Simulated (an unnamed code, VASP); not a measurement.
# CuSn24O48 (start site: Cu_i (void)): VASP beside the unnamed code, part 2 of 2

Aim: how closely do two programs agree when they are given the same cell, functional and k mesh? Of the first pair: The structure shown is the start of the unnamed-code relaxation below; VASP solves that cell, so the two are compared at the walk's first step.

VASP 6.6.1 and the unnamed code.

So far. Step 5 (unnamed code: relaxation, r2SCAN): This is the run of step 2 again, met here at its other cell.

## (6) VASP: single point, r2SCAN, relaxed atoms in a fixed cell, pair 2

Level of this step: r2SCAN, no spin polarisation; plane waves and PAW (Sn_d, O, Cu) (VASP).

The same cell, functional and mesh now go to VASP, with its own data sets.

Contents of INCAR:

```
SYSTEM = CuSn24O48
PREC = Accurate
ENCUT = 580
EDIFF = 1E-06
NELM = 120
ISMEAR = 0
SIGMA = 0.01
LREAL = Auto
ALGO = Normal
METAGGA = R2SCAN
LASPH = .TRUE.
NELECT = 634
NBANDS = 368
LORBIT = 11
LWAVE = .FALSE.
LCHARG = .FALSE.
ISIF = 2
ISYM = 0
GGA_COMPAT = .FALSE.
EFERMI = MIDGAP
LMIXTAU = .TRUE.
NCORE = 2
```

Contents of POSCAR:

```
CuSn24O48
1.0
    9.5155030800      0.0000000000      0.0000000000
    0.0000000000      9.5155030800      0.0000000000
    0.0000000000      0.0000000000      9.6020443800
Sn O Cu
24 48 1
Direct
    0.2490674549      0.2489325472      0.1672249540
    0.0022610660      0.9948173502      0.0016237864
    0.2491975130      0.2497131081      0.4996193044
    0.9978998612      0.0018278779      0.3323856867
    0.2689840095      0.2500369136      0.8348259953
    0.0027905474      0.9887156539      0.6622420871
    0.2502232817      0.7501581473      0.1673272527
    0.9978453279      0.5055047326      0.0016958860
    0.2524307255      0.7505521038      0.4976691562
    0.0021823900      0.4985139189      0.3324391502
    0.2510836570      0.7498534948      0.8331763660
    0.9972203516      0.5116089590      0.6623103888
    0.7510204245      0.2513437405      0.1671863738
    0.5010826753      0.9958193226      0.0020324266
    0.7508714710      0.2507240683      0.4995853145
    0.4998894910      0.0018195157      0.3329765522
    0.7310268781      0.2503191058      0.8347250595
    0.5008343093      0.9969636949      0.6646331092
    0.7498687472      0.7501957652      0.1673444692
    0.4989486990      0.5045634702      0.0020815321
    0.7476177305      0.7497703543      0.4976811336
    0.5001775281      0.4985174192      0.3329747383
    0.7489983915      0.7504968088      0.8332157884
    0.4992436145      0.5033664175      0.6646670959
    0.0957817865      0.4021259923      0.1637358138
    0.4025645037      0.0965488205      0.1661393375
    0.1563125293      0.1512343034      0.9973562529
    0.3494739920      0.3483505099      0.0031742367
    0.0953842964      0.4032248948      0.5028849728
    0.4025153340      0.0968038318      0.5000766832
    0.1508474286      0.1541083655      0.3334949236
    0.3454441816      0.3472358434      0.3333032237
    0.1069102356      0.4149329929      0.8313068736
    0.4112552011      0.0958274716      0.8336821817
    0.1566342144      0.1489853491      0.6688004078
    0.3493282835      0.3472207204      0.6647676011
    0.0976259458      0.9026377058      0.1683481635
    0.4024511331      0.5978089368      0.1678264359
    0.1522232766      0.6550002782      0.0001285426
    0.3469271359      0.8466285452      0.9998473015
    0.0984741762      0.9014364306      0.4952152186
    0.4028798982      0.5972322623      0.4987138821
    0.1543220237      0.6512778218      0.3329752286
    0.3482554520      0.8476599892      0.3323423348
    0.0976111781      0.9017061755      0.8331167896
    0.4016656249      0.5974807278      0.8329172491
    0.1520959170      0.6581410468      0.6647737858
    0.3470993682      0.8472566170      0.6662626083
    0.5975730174      0.4038198094      0.1661177113
    0.9042757804      0.0981372130      0.1636736822
    0.6505036114      0.1520737540      0.0030892055
    0.8440638341      0.3487805654      0.9972694182
    0.5974465319      0.4034889749      0.5000604661
    0.9047156701      0.0971931733      0.5028337390
    0.6546125463      0.1531342599      0.3333236414
    0.8492528398      0.3462234396      0.3335181034
    0.5888172875      0.4045583966      0.8337785247
    0.8929486724      0.0851092679      0.8311310069
    0.6507392160      0.1531319226      0.6646642333
    0.8430836393      0.3517281733      0.6686874220
    0.5976748779      0.9026173969      0.1678009129
    0.9024588243      0.5976803140      0.1683824902
    0.6531186241      0.6537705452      0.9998991883
    0.8480041843      0.8451546251      0.0001610333
    0.5971517651      0.9030518685      0.4987007625
    0.9015789192      0.5989193512      0.4952363261
    0.6518114571      0.6526786432      0.3323409650
    0.8457426936      0.8490624021      0.3329830334
    0.5984325741      0.9028881163      0.8328922453
    0.9024572921      0.5986125546      0.8332097569
    0.6529881017      0.6530526475      0.6663022118
    0.8479068762      0.8422291887      0.6647698715
    0.9998630182      0.2500543079      0.8082148604
```

Contents of KPOINTS:

```
Points of the shifted mesh
1
Reciprocal
 0.2500000000  0.2500000000  0.2500000000 1
```

PAW data sets: Sn_d, O and Cu (PBE family, release 64).

Launch:

```sh
> mpirun -np 8 vasp_std
```

The program printed:

```text
[banner, memory and clock lines left out]
running    8 mpi-ranks, on    1 nodes
[...]
[... a notice as in an earlier step ...]

 LDA part: xc-table for (None), standard interpolation
 POSCAR, INCAR and KPOINTS ok, starting setup
[...]
entering main loop
       N       E                     dE             d eps       ncg     rms          rms(c)
DAV:   1     0.147956178704E+05    0.14796E+05   -0.25576E+05   736   0.301E+03
DAV:   2     0.283963034386E+04   -0.11956E+05   -0.11476E+05   736   0.961E+02
DAV:   3    -0.690032211317E+03   -0.35297E+04   -0.33523E+04   752   0.386E+02
DAV:   4    -0.122482124338E+04   -0.53479E+03   -0.52135E+03   848   0.155E+02
DAV:   5    -0.125849039531E+04   -0.33669E+02   -0.33082E+02   968   0.402E+01BRMIX: very serious problems
 the old and the new charge density differ
 old charge density:   635.00000 new  634.00000
    0.576E+01
DAV:   6    -0.112542545204E+04    0.13306E+03   -0.42668E+02  1064   0.897E+01    0.306E+01
DAV:   7    -0.104447994388E+04    0.80946E+02   -0.11289E+02  1120   0.447E+01    0.166E+01
DAV:   8    -0.105973631299E+04   -0.15256E+02   -0.19188E+01  1048   0.219E+01    0.907E+00
DAV:   9    -0.101272431993E+04    0.47012E+02   -0.20660E+01  1152   0.181E+01    0.602E+00
[...]
DAV:  22    -0.103161269956E+04   -0.26680E-04   -0.12399E-05   816   0.126E-02    0.302E-03
DAV:  23    -0.103161269825E+04    0.13062E-05   -0.10736E-06   472   0.530E-03    0.187E-03
DAV:  24    -0.103161269836E+04   -0.10626E-06   -0.50932E-07   416   0.285E-03
   1 F= -.10316127E+04 E0= -.10316127E+04  d E =0.000000E+00
```

OUTCAR, selected parts (step 6):

```text
  FREE ENERGIE OF THE ION-ELECTRON SYSTEM (eV)
  ---------------------------------------------------
  free  energy   TOTEN  =     -1031.6126983565 eV

  energy  without entropy=    -1031.6126983565  energy(sigma->0) =    -1031.61269836
```

The run ends at a pressure of 1.15 GPa, with forces up to 0.10 eV/Å.

## (7) Side by side

Compared:

```tsv
quantity	unnamed code	VASP	difference
gap on the k mesh (eV)	1.091	1.119	-0.028
```

The largest component of a force difference here is 74 meV/Å. A gap on the mesh is an upper bound, since the band edges may lie between its points. The cell carries a charge of +1 e against a uniform background, so its pressure also hangs on how the neutralising background is counted, and in a defect's cell a gap may be the spacing between its levels.

## (8) Outcome

| Property | Result |
| --- | --- |
| r.m.s. force difference (single point, r2SCAN, start cell, pair 1) | 3.3 % of the r.m.s. force |
| r.m.s. force difference (single point, r2SCAN, relaxed atoms in a fixed cell, pair 2) | 18 meV/Å |

What this shows: The r.m.s. force difference is 18 meV/Å (single point, r2SCAN, relaxed atoms in a fixed cell, pair 2), beyond the 12 meV/Å picked in this series as the mark of a large difference. The data sets hold unlike numbers of valence electrons (642 in the unnamed code and 634 in VASP), so part of the differences may come from the potentials. What causes the difference of the single point, r2SCAN, start cell, pair 1 pair stays open here. What causes the difference of the single point, r2SCAN, relaxed atoms in a fixed cell, pair 2 pair stays open here. How closely two codes agree says nothing of how well the functional describes the real material.

[Lines on the potential files, build, host, timing and source positions are cut from VASP's logs without a mark.]

[Logs are printed without paths, hosts, clocks, repeated set-up lines and the standing remarks that a program may print on its own settings, such as how far it seeks lower states.]

[Hosts, paths, dates, database ids (printed as entryN), source tags and the programs' standing remarks are cut or masked in the printed files.]

[VASP runs that did not converge can be left out without a line of their own.]
